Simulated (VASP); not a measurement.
# A VASP study of BaCuSe2 (PBE + D3): structure first, properties next, part 4 of 5

Wanted: the relaxed cell of BaCuSe2 and its properties. The cell is invented: it takes the structure of a Materials Project entry for BaCuS2 (space group 119 there), with some of its atoms replaced by other elements, volume scaled by an estimate. It may not be a known or stable phase.

VASP 6.6.1; PBE with D3, no spin polarisation; plane waves and PAW (Ba_sv, Se, Cu); invented cell.

Still holding for the runs below: This run has no spin polarisation, although Cu can carry a moment. Its electron count is odd, so without a moment it is a metal by construction.

So far. Step 5 (Band structure (PBE + D3)): There is no gap at this level. Step 6 (Total and projected DOS (PBE + D3)): The finer mesh and the other smearing move the Fermi level by -0.02 eV from the 8×8×8 run, a small shift, which tests the Fermi level alone. Of the states within 0.3 eV of the Fermi level, the largest shares in the PAW spheres are Se p 39 % and Cu d 22 %. The rest lies in smaller channels or between the spheres.

The structure was built from a prototype and need not be the compound's stable phase.

## (7) Volume scan with PBE + D3

An equation of state needs energies on both sides of the minimum, all on one mesh and cutoff.

File INCAR:

```
SYSTEM = BaCuSe2
PREC = Accurate
ENCUT = 400
EDIFF = 1E-06
NELM = 100
ISMEAR = -1
SIGMA = 0.05
LREAL = .FALSE.
ALGO = Normal
GGA = PE
IVDW = 11
NBANDS = 22
LORBIT = 11
LWAVE = .FALSE.
LCHARG = .FALSE.
KPAR = 2
ISIF = 2
```

File POSCAR:

```
BaCuSe2
1.0
   -2.0496297807      2.0496297807      5.5734917081
    2.0496297807     -2.0496297807      5.5734917081
    2.0496297807      2.0496297807     -5.5734917081
Ba Se Cu
1 2 1
Direct
    0.0000000000      0.0000000000      0.0000000000
    0.6426053901      0.6426053901      0.0000000000
    0.3573946099      0.3573946099      0.0000000000
    0.7500000000      0.2500000000      0.5000000000
```

File KPOINTS:

```
Automatic mesh
0
Gamma
8 8 8
0 0 0
```

Potentials, in the order of the species: Ba_sv, Se and Cu (PBE family, release 64).

Command:

```sh
$ mpirun -np 2 vasp_std
```

The log of the run:

```text
[... set-up lines as in an earlier step ...]
 entering main loop
       N       E                     dE             d eps       ncg     rms          rms(c)
DAV:   1     0.235977245011E+03    0.23598E+03   -0.11963E+04  2596   0.123E+03
DAV:   2     0.523601856091E+01   -0.23074E+03   -0.21789E+03  2830   0.297E+02
DAV:   3    -0.178670128822E+02   -0.23103E+02   -0.21688E+02  3508   0.101E+02
DAV:   4    -0.188553015933E+02   -0.98829E+00   -0.98151E+00  3594   0.195E+01
DAV:   5    -0.189001813466E+02   -0.44880E-01   -0.44837E-01  3752   0.394E+00    0.157E+01
DAV:   6    -0.222551001215E+02   -0.33549E+01   -0.73028E+01  2860   0.202E+02    0.139E+01
DAV:   7    -0.167875924805E+02    0.54675E+01   -0.16821E+01  3046   0.955E+01    0.530E+00
DAV:   8    -0.164496290828E+02    0.33796E+00   -0.41727E+00  4030   0.530E+01    0.259E+00
DAV:   9    -0.164657685008E+02   -0.16139E-01   -0.80031E-01  4138   0.214E+01    0.903E-01
DAV:  10    -0.164584510629E+02    0.73174E-02   -0.86204E-02  3926   0.848E+00    0.262E-01
DAV:  11    -0.164592220471E+02   -0.77098E-03   -0.11925E-02  4056   0.283E+00    0.213E-01
DAV:  12    -0.164591818442E+02    0.40203E-04   -0.23651E-03  3972   0.105E+00    0.170E-02
DAV:  13    -0.164591989400E+02   -0.17096E-04   -0.19526E-04  4234   0.135E-01    0.159E-02
DAV:  14    -0.164592004175E+02   -0.14775E-05   -0.32776E-05  4052   0.162E-01    0.973E-03
DAV:  15    -0.164591993219E+02    0.10956E-05   -0.57016E-06  3182   0.775E-02    0.264E-03
DAV:  16    -0.164591993549E+02   -0.33023E-07   -0.67825E-07  2122   0.585E-03
   1 F= -.17519641E+02 E0= -.17509240E+02  d E =-.208015E-01
```

Elapsed: 2.4 min, on 2 MPI ranks of AMD EPYC 7R43, shared host; peak memory 0.58 GiB; 4.7 min of CPU time.

OUTCAR, selected parts (step 7):

```text
   ENCUT  =  400.0 eV  29.40 Ry    5.42 a.u.  10.24 10.24 10.24*2*pi/ulx,y,z

   NELECT =      33.0000    total number of electrons

 E-fermi :   3.9427

 k-point     1 :       0.0000    0.0000    0.0000
  band No.  band energies     occupation
    ...
     12       1.4810      2.00000
     13       1.8840      2.00000
     14       1.8840      2.00000
     15       3.9446      0.98079
     16       3.9446      0.98079
     17       4.9255      0.00000
     18       5.1615      0.00000
     19       6.6502      0.00000
     20       8.7189      0.00000
     21       9.1698      0.00000
    ...

 Edisp (eV)   -1.06044

  Total       2.48067     2.48067     2.10784     0.00000    -0.00000     0.00000
  in kB      42.43673    42.43673    36.05865     0.00000    -0.00000     0.00000
  external pressure =       40.31 kB  Pullay stress =        0.00 kB

 POSITION                                       TOTAL-FORCE (eV/Angst)
 -----------------------------------------------------------------------------------
      0.00000      0.00000      0.00000         0.000000     -0.000000     -0.000000
      0.00000      0.00000      7.16311        -0.000000      0.000000     -0.069008
      0.00000      0.00000      3.98387        -0.000000      0.000000      0.069008
      0.00000      2.04963      2.78675         0.000000     -0.000000     -0.000000
 -----------------------------------------------------------------------------------
    total drift:                               -0.000001      0.000001      0.000000

  FREE ENERGIE OF THE ION-ELECTRON SYSTEM (eV)
  ---------------------------------------------------
  free  energy   TOTEN  =       -17.5196412041 eV

  energy  without entropy=      -17.4988397244  energy(sigma->0) =      -17.50924046

[... 3 parts as in an earlier step ...]

[... 13 further parts left out ...]
```

The scan keeps the cell's shape and the fractional positions fixed.

This step gave:

| Property | Result |
| --- | --- |
| SCF cycles | 16 |
| bands | 22 |
| irreducible k-points | 59 |
| free energy (TOTEN) | -17.52 eV |
| energy at zero smearing | -17.51 eV |
| Fermi energy | 3.943 eV |
| pressure | 4.031 GPa |

Force by atom:

```
atom  x (eV/Å)  y (eV/Å)  z (eV/Å)    size
 Ba1    0.0000    0.0000    0.0000  0.0000
 Se2    0.0000    0.0000   -0.0690  0.0690
 Se3    0.0000    0.0000    0.0690  0.0690
 Cu4    0.0000    0.0000    0.0000  0.0000
```

The pressure here is 4.03 GPa.

## (8) Volume scan with PBE + D3 (run 2)

INCAR is that of step 7.

File POSCAR:

```
BaCuSe2
1.0
   -2.0640642688      2.0640642688      5.6127429429
    2.0640642688     -2.0640642688      5.6127429429
    2.0640642688      2.0640642688     -5.6127429429
Ba Se Cu
1 2 1
Direct
    0.0000000000      0.0000000000      0.0000000000
    0.6426053901      0.6426053901      0.0000000000
    0.3573946099      0.3573946099      0.0000000000
    0.7500000000      0.2500000000      0.5000000000
```

KPOINTS is that of step 7.

Command:

```sh
$ mpirun -np 2 vasp_std
```

The log of the run:

```text
[... set-up lines as in an earlier step ...]
 entering main loop
       N       E                     dE             d eps       ncg     rms          rms(c)
DAV:   1     0.236435503434E+03    0.23644E+03   -0.11889E+04  2596   0.123E+03
DAV:   2     0.532468233405E+01   -0.23111E+03   -0.21871E+03  2810   0.298E+02
DAV:   3    -0.179172140413E+02   -0.23242E+02   -0.21969E+02  3542   0.100E+02
DAV:   4    -0.188772867936E+02   -0.96007E+00   -0.95359E+00  3646   0.190E+01
DAV:   5    -0.189142377359E+02   -0.36951E-01   -0.36917E-01  3646   0.341E+00    0.154E+01
DAV:   6    -0.222361211730E+02   -0.33219E+01   -0.72144E+01  2854   0.197E+02    0.137E+01
DAV:   7    -0.168595996630E+02    0.53765E+01   -0.16534E+01  3052   0.918E+01    0.524E+00
DAV:   8    -0.165143475974E+02    0.34525E+00   -0.40292E+00  4074   0.518E+01    0.249E+00
DAV:   9    -0.165336092649E+02   -0.19262E-01   -0.76570E-01  4158   0.203E+01    0.881E-01
DAV:  10    -0.165271380994E+02    0.64712E-02   -0.81338E-02  3966   0.817E+00    0.269E-01
DAV:  11    -0.165277812506E+02   -0.64315E-03   -0.11453E-02  4024   0.283E+00    0.207E-01
DAV:  12    -0.165277819043E+02   -0.65369E-06   -0.23289E-03  4034   0.977E-01    0.175E-02
DAV:  13    -0.165277962896E+02   -0.14385E-04   -0.17632E-04  4214   0.119E-01    0.142E-02
DAV:  14    -0.165277981085E+02   -0.18189E-05   -0.21993E-05  4110   0.112E-01    0.778E-03
DAV:  15    -0.165277976287E+02    0.47981E-06   -0.38914E-06  2838   0.620E-02
   1 F= -.17561565E+02 E0= -.17550818E+02  d E =-.214951E-01
```

Run time: 2 min. Hardware: 2 MPI ranks; peak memory 0.56 GiB; 3.9 min of CPU time.

OUTCAR, selected parts (step 8):

```text
   ENCUT  =  400.0 eV  29.40 Ry    5.42 a.u.  10.32 10.32 10.32*2*pi/ulx,y,z

   NELECT =      33.0000    total number of electrons

 E-fermi :   3.7645

 k-point     1 :       0.0000    0.0000    0.0000
  band No.  band energies     occupation
    ...
     12       1.3718      2.00000
     13       1.7662      2.00000
     14       1.7662      2.00000
     15       3.7568      1.07672
     16       3.7568      1.07672
     17       4.7735      0.00000
     18       4.9698      0.00000
     19       6.3561      0.00000
     20       8.5327      0.00000
     21       8.9494      0.00000
    ...

 Edisp (eV)   -1.03377

  Total       1.60548     1.60548     1.36134     0.00000     0.00000     0.00000
  in kB      26.89274    26.89274    22.80322     0.00000     0.00000     0.00000
  external pressure =       25.53 kB  Pullay stress =        0.00 kB

 POSITION                                       TOTAL-FORCE (eV/Angst)
 -----------------------------------------------------------------------------------
      0.00000      0.00000      0.00000        -0.000000     -0.000000      0.000000
      0.00000      0.00000      7.21356         0.000000      0.000000     -0.043665
      0.00000      0.00000      4.01193        -0.000000     -0.000000      0.043665
      0.00000      2.06406      2.80637        -0.000000     -0.000000      0.000000
 -----------------------------------------------------------------------------------
    total drift:                               -0.000001      0.000001      0.000000

  FREE ENERGIE OF THE ION-ELECTRON SYSTEM (eV)
  ---------------------------------------------------
  free  energy   TOTEN  =       -17.5615652143 eV

  energy  without entropy=      -17.5400700995  energy(sigma->0) =      -17.55081766

[... 3 parts as in an earlier step ...]

[... 13 further parts left out ...]
```

Numbers from this step:

* SCF cycles: 15
* free energy (TOTEN): -17.56 eV
* energy at zero smearing: -17.55 eV
* Fermi energy: 3.764 eV
* pressure: 2.553 GPa

The pressure falls from 4.03 to 2.55 GPa.

The run ends at a pressure of 2.55 GPa, with forces up to 0.044 eV/Å.

## (9) Volume scan with PBE + D3 (run 3)

INCAR is that of step 8.

File POSCAR:

```
BaCuSe2
1.0
   -2.0782996447      2.0782996447      5.6514527382
    2.0782996447     -2.0782996447      5.6514527382
    2.0782996447      2.0782996447     -5.6514527382
Ba Se Cu
1 2 1
Direct
    0.0000000000      0.0000000000      0.0000000000
    0.6426053901      0.6426053901      0.0000000000
    0.3573946099      0.3573946099      0.0000000000
    0.7500000000      0.2500000000      0.5000000000
```

KPOINTS is that of step 8.

Command:

```sh
$ mpirun -np 2 vasp_std
```

The log of the run:

```text
[... set-up lines as in an earlier step ...]
 entering main loop
       N       E                     dE             d eps       ncg     rms          rms(c)
DAV:   1     0.232849391636E+03    0.23285E+03   -0.11819E+04  2596   0.122E+03
DAV:   2     0.444885053433E+01   -0.22840E+03   -0.21573E+03  2826   0.294E+02
DAV:   3    -0.178878551553E+02   -0.22337E+02   -0.21015E+02  3514   0.982E+01
DAV:   4    -0.188738714443E+02   -0.98602E+00   -0.97890E+00  3638   0.193E+01
[...]
DAV:  13    -0.165778047604E+02   -0.13106E-04   -0.16232E-04  4184   0.942E-02    0.142E-02
DAV:  14    -0.165778066548E+02   -0.18944E-05   -0.14392E-05  4062   0.681E-02    0.658E-03
DAV:  15    -0.165778064710E+02    0.18383E-06   -0.31167E-06  2822   0.534E-02
   1 F= -.17586155E+02 E0= -.17575058E+02  d E =-.221944E-01
```

It took 1.8 min on 2 MPI ranks; peak memory 0.57 GiB; 3.6 min of CPU time.

OUTCAR, selected parts (step 9):

```text
 Edisp (eV)   -1.00835

  Total       0.78250     0.78250     0.65939     0.00000    -0.00000     0.00000
  in kB      12.83980    12.83980    10.81978     0.00000    -0.00000     0.00000
  external pressure =       12.17 kB  Pullay stress =        0.00 kB

 POSITION                                       TOTAL-FORCE (eV/Angst)
 -----------------------------------------------------------------------------------
      0.00000      0.00000      0.00000        -0.000000      0.000000     -0.000000
      0.00000      0.00000      7.26331         0.000000     -0.000000     -0.020377
      0.00000      0.00000      4.03960         0.000000     -0.000000      0.020377
     -0.00000      2.07830      2.82573        -0.000000      0.000000     -0.000000
 -----------------------------------------------------------------------------------
    total drift:                               -0.000001      0.000001      0.000000

  FREE ENERGIE OF THE ION-ELECTRON SYSTEM (eV)
  ---------------------------------------------------
  free  energy   TOTEN  =       -17.5861554015 eV

  energy  without entropy=      -17.5639610331  energy(sigma->0) =      -17.57505822

[... 1 part as in an earlier step ...]

[... 2 further parts left out ...]
[key lines of the parts left out:]
E-fermi :   3.5936
```

The pressure falls from 2.55 to 1.22 GPa.

The run ends at a pressure of 1.22 GPa, with forces up to 0.020 eV/Å.

## (10) Volume scan with PBE + D3 (run 4)

INCAR is that of step 9.

File POSCAR:

```
BaCuSe2
1.0
   -2.0923426358      2.0923426358      5.6896393880
    2.0923426358     -2.0923426358      5.6896393880
    2.0923426358      2.0923426358     -5.6896393880
Ba Se Cu
1 2 1
Direct
    0.0000000000      0.0000000000      0.0000000000
    0.6426053901      0.6426053901      0.0000000000
    0.3573946099      0.3573946099      0.0000000000
    0.7500000000      0.2500000000      0.5000000000
```

KPOINTS is that of step 9.

Command:

```sh
$ mpirun -np 2 vasp_std
```

The log of the run:

```text
[... set-up lines as in an earlier step ...]
 entering main loop
       N       E                     dE             d eps       ncg     rms          rms(c)
DAV:   1     0.236939645202E+03    0.23694E+03   -0.11889E+04  2596   0.122E+03
DAV:   2     0.548382636041E+01   -0.23146E+03   -0.21796E+03  2926   0.294E+02
DAV:   3    -0.178558498776E+02   -0.23340E+02   -0.21989E+02  3526   0.995E+01
[... 1 cycle as in an earlier step ...]
DAV:   5    -0.188987677167E+02   -0.43464E-01   -0.43416E-01  3724   0.370E+00    0.149E+01
DAV:   6    -0.221317991266E+02   -0.32330E+01   -0.69287E+01  2854   0.189E+02    0.135E+01
DAV:   7    -0.169486634748E+02    0.51831E+01   -0.15785E+01  3052   0.851E+01    0.513E+00
DAV:   8    -0.165918067469E+02    0.35686E+00   -0.37395E+00  4034   0.496E+01    0.232E+00
[... 1 cycle as in an earlier step ...]
DAV:  10    -0.166106001195E+02    0.55255E-02   -0.73679E-02  4030   0.764E+00    0.273E-01
[... 1 cycle as in an earlier step ...]
DAV:  12    -0.166111633693E+02   -0.60885E-04   -0.22189E-03  4034   0.861E-01    0.192E-02
DAV:  13    -0.166111736146E+02   -0.10245E-04   -0.13803E-04  4018   0.754E-02    0.147E-02
DAV:  14    -0.166111750715E+02   -0.14569E-05   -0.10596E-05  3190   0.232E-02    0.500E-03
DAV:  15    -0.166111752562E+02   -0.18466E-06   -0.17647E-06  2458   0.368E-02
   1 F= -.17595297E+02 E0= -.17583849E+02  d E =-.228962E-01
```

It took 1.9 min on 2 MPI ranks; peak memory 0.59 GiB; 3.7 min of CPU time.

Parts of OUTCAR (step 10):

```text
 Edisp (eV)   -0.98412

 POSITION                                       TOTAL-FORCE (eV/Angst)
 -----------------------------------------------------------------------------------
      0.00000      0.00000      0.00000         0.000000      0.000000     -0.000000
      0.00000      0.00000      7.31239         0.000000      0.000000      0.000734
      0.00000      0.00000      4.06689        -0.000000     -0.000000     -0.000734
     -0.00000      2.09234      2.84482         0.000000      0.000000      0.000000
 -----------------------------------------------------------------------------------
    total drift:                               -0.000002      0.000002      0.000000

  FREE ENERGIE OF THE ION-ELECTRON SYSTEM (eV)
  ---------------------------------------------------
  free  energy   TOTEN  =       -17.5952973933 eV

  energy  without entropy=      -17.5724012125  energy(sigma->0) =      -17.58384930

[... 3 parts as in an earlier step ...]

[... 1 further part left out ...]
[key lines of the parts left out:]
E-fermi :   3.4295
```

The pressure falls from 1.22 to 0.03 GPa.

The run ends at a pressure of 0.03 GPa, with forces up to 7.3e-4 eV/Å.

## (11) Volume scan with PBE + D3 (run 5)

INCAR is that of step 10.

File POSCAR:

```
BaCuSe2
1.0
   -2.1061996134      2.1061996134      5.7273202172
    2.1061996134     -2.1061996134      5.7273202172
    2.1061996134      2.1061996134     -5.7273202172
Ba Se Cu
1 2 1
Direct
    0.0000000000      0.0000000000      0.0000000000
    0.6426053901      0.6426053901      0.0000000000
    0.3573946099      0.3573946099      0.0000000000
    0.7500000000      0.2500000000      0.5000000000
```

KPOINTS is that of step 10.

Command:

```sh
$ mpirun -np 2 vasp_std
```

The log of the run:

```text
[... set-up lines as in an earlier step ...]
 entering main loop
       N       E                     dE             d eps       ncg     rms          rms(c)
DAV:   1     0.233884083830E+03    0.23388E+03   -0.11864E+04  2596   0.122E+03
DAV:   2     0.557802271772E+01   -0.22831E+03   -0.21585E+03  2790   0.294E+02
DAV:   3    -0.178702232262E+02   -0.23448E+02   -0.22089E+02  3552   0.996E+01
DAV:   4    -0.188327916253E+02   -0.96257E+00   -0.95424E+00  3682   0.188E+01
[...]
DAV:  13    -0.166296018900E+02   -0.75382E-05   -0.12578E-04  4134   0.752E-02    0.157E-02
DAV:  14    -0.166296026906E+02   -0.80064E-06   -0.10830E-05  4068   0.475E-02    0.433E-03
DAV:  15    -0.166296030508E+02   -0.36017E-06   -0.13122E-06  2288   0.245E-02
   1 F= -.17590634E+02 E0= -.17578837E+02  d E =-.235944E-01
```

It took 1.8 min on 2 MPI ranks; peak memory 0.59 GiB.

Parts of OUTCAR (step 11):

```text
 Edisp (eV)   -0.96103

  Total      -0.69009    -0.69009    -0.59355     0.00000     0.00000     0.00000
  in kB     -10.87945   -10.87945    -9.35752     0.00000     0.00000     0.00000
  external pressure =      -10.37 kB  Pullay stress =        0.00 kB

 POSITION                                       TOTAL-FORCE (eV/Angst)
 -----------------------------------------------------------------------------------
      0.00000      0.00000      0.00000        -0.000000     -0.000000      0.000000
      0.00000      0.00000      7.36081         0.000000      0.000000      0.020180
      0.00000      0.00000      4.09383         0.000000      0.000000     -0.020180
     -0.00000      2.10620      2.86366        -0.000000     -0.000000      0.000000
 -----------------------------------------------------------------------------------
    total drift:                               -0.000002      0.000002      0.000000

  FREE ENERGIE OF THE ION-ELECTRON SYSTEM (eV)
  ---------------------------------------------------
  free  energy   TOTEN  =       -17.5906343629 eV

  energy  without entropy=      -17.5670400005  energy(sigma->0) =      -17.57883718

[... 1 part as in an earlier step ...]

[... 2 further parts left out ...]
[key lines of the parts left out:]
E-fermi :   3.2719
```

The pressure falls from 0.03 to -1.04 GPa.

The run ends at a pressure of -1.04 GPa, with forces up to 0.020 eV/Å.

## (12) Volume scan with PBE + D3 (run 6)

INCAR is that of step 11.

File POSCAR:

```
BaCuSe2
1.0
   -2.1198766175      2.1198766175      5.7645116503
    2.1198766175     -2.1198766175      5.7645116503
    2.1198766175      2.1198766175     -5.7645116503
Ba Se Cu
1 2 1
Direct
    0.0000000000      0.0000000000      0.0000000000
    0.6426053901      0.6426053901      0.0000000000
    0.3573946099      0.3573946099      0.0000000000
    0.7500000000      0.2500000000      0.5000000000
```

KPOINTS is that of step 11.

Command:

```sh
$ mpirun -np 2 vasp_std
```

The log of the run:

```text
[... set-up lines as in an earlier step ...]
 entering main loop
       N       E                     dE             d eps       ncg     rms          rms(c)
DAV:   1     0.229502435335E+03    0.22950E+03   -0.11688E+04  2596   0.120E+03
DAV:   2     0.413015317681E+01   -0.22537E+03   -0.21316E+03  2844   0.289E+02
DAV:   3    -0.178764737720E+02   -0.22007E+02   -0.20838E+02  3560   0.965E+01
DAV:   4    -0.187999891394E+02   -0.92352E+00   -0.91642E+00  3706   0.184E+01
[...]
DAV:  13    -0.166346911567E+02   -0.71244E-05   -0.12117E-04  3976   0.701E-02    0.160E-02
DAV:  14    -0.166346917635E+02   -0.60679E-06   -0.11734E-05  4122   0.614E-02    0.440E-03
DAV:  15    -0.166346921546E+02   -0.39113E-06   -0.16136E-06  2274   0.243E-02
   1 F= -.17573715E+02 E0= -.17561575E+02  d E =-.242794E-01
```

The job ended after 1.7 min (2 MPI ranks; peak memory 0.6 GiB).

OUTCAR, selected parts (step 12):

```text
 Edisp (eV)   -0.93902

  Total      -1.34617    -1.34617    -1.15091     0.00000     0.00000     0.00000
  in kB     -20.81452   -20.81452   -17.79540     0.00000     0.00000     0.00000
  external pressure =      -19.81 kB  Pullay stress =        0.00 kB

 POSITION                                       TOTAL-FORCE (eV/Angst)
 -----------------------------------------------------------------------------------
      0.00000      0.00000      0.00000        -0.000000     -0.000000      0.000000
      0.00000      0.00000      7.40861         0.000000      0.000000      0.038285
      0.00000      0.00000      4.12041        -0.000000     -0.000000     -0.038285
      0.00000      2.11988      2.88226        -0.000000     -0.000000     -0.000000
 -----------------------------------------------------------------------------------
    total drift:                               -0.000003      0.000003      0.000000

  FREE ENERGIE OF THE ION-ELECTRON SYSTEM (eV)
  ---------------------------------------------------
  free  energy   TOTEN  =       -17.5737150121 eV

  energy  without entropy=      -17.5494356357  energy(sigma->0) =      -17.56157532

[... 1 part as in an earlier step ...]

[... 2 further parts left out ...]
[key lines of the parts left out:]
E-fermi :   3.1203
```

The pressure falls from -1.04 to -1.98 GPa.

The run ends at a pressure of -1.98 GPa, with forces up to 0.038 eV/Å.

(Continued in part 5 of 5.)

[Lines on the potential files, build, host, timing and source positions are cut from VASP's logs without a mark.]

[Logs are printed without paths, hosts, clocks, repeated set-up lines and the standing remarks that a program may print on its own settings, such as how far it seeks lower states.]

[Hosts, paths, dates, database ids (printed as entryN), source tags and the programs' standing remarks are cut or masked in the printed files.]

[A measured line is paired with the nearest computed mode of its activity, which favours agreement.]

[In band tables of VASP the shares of atoms and orbitals are scaled to a sum of 1 inside the atoms' spheres.]
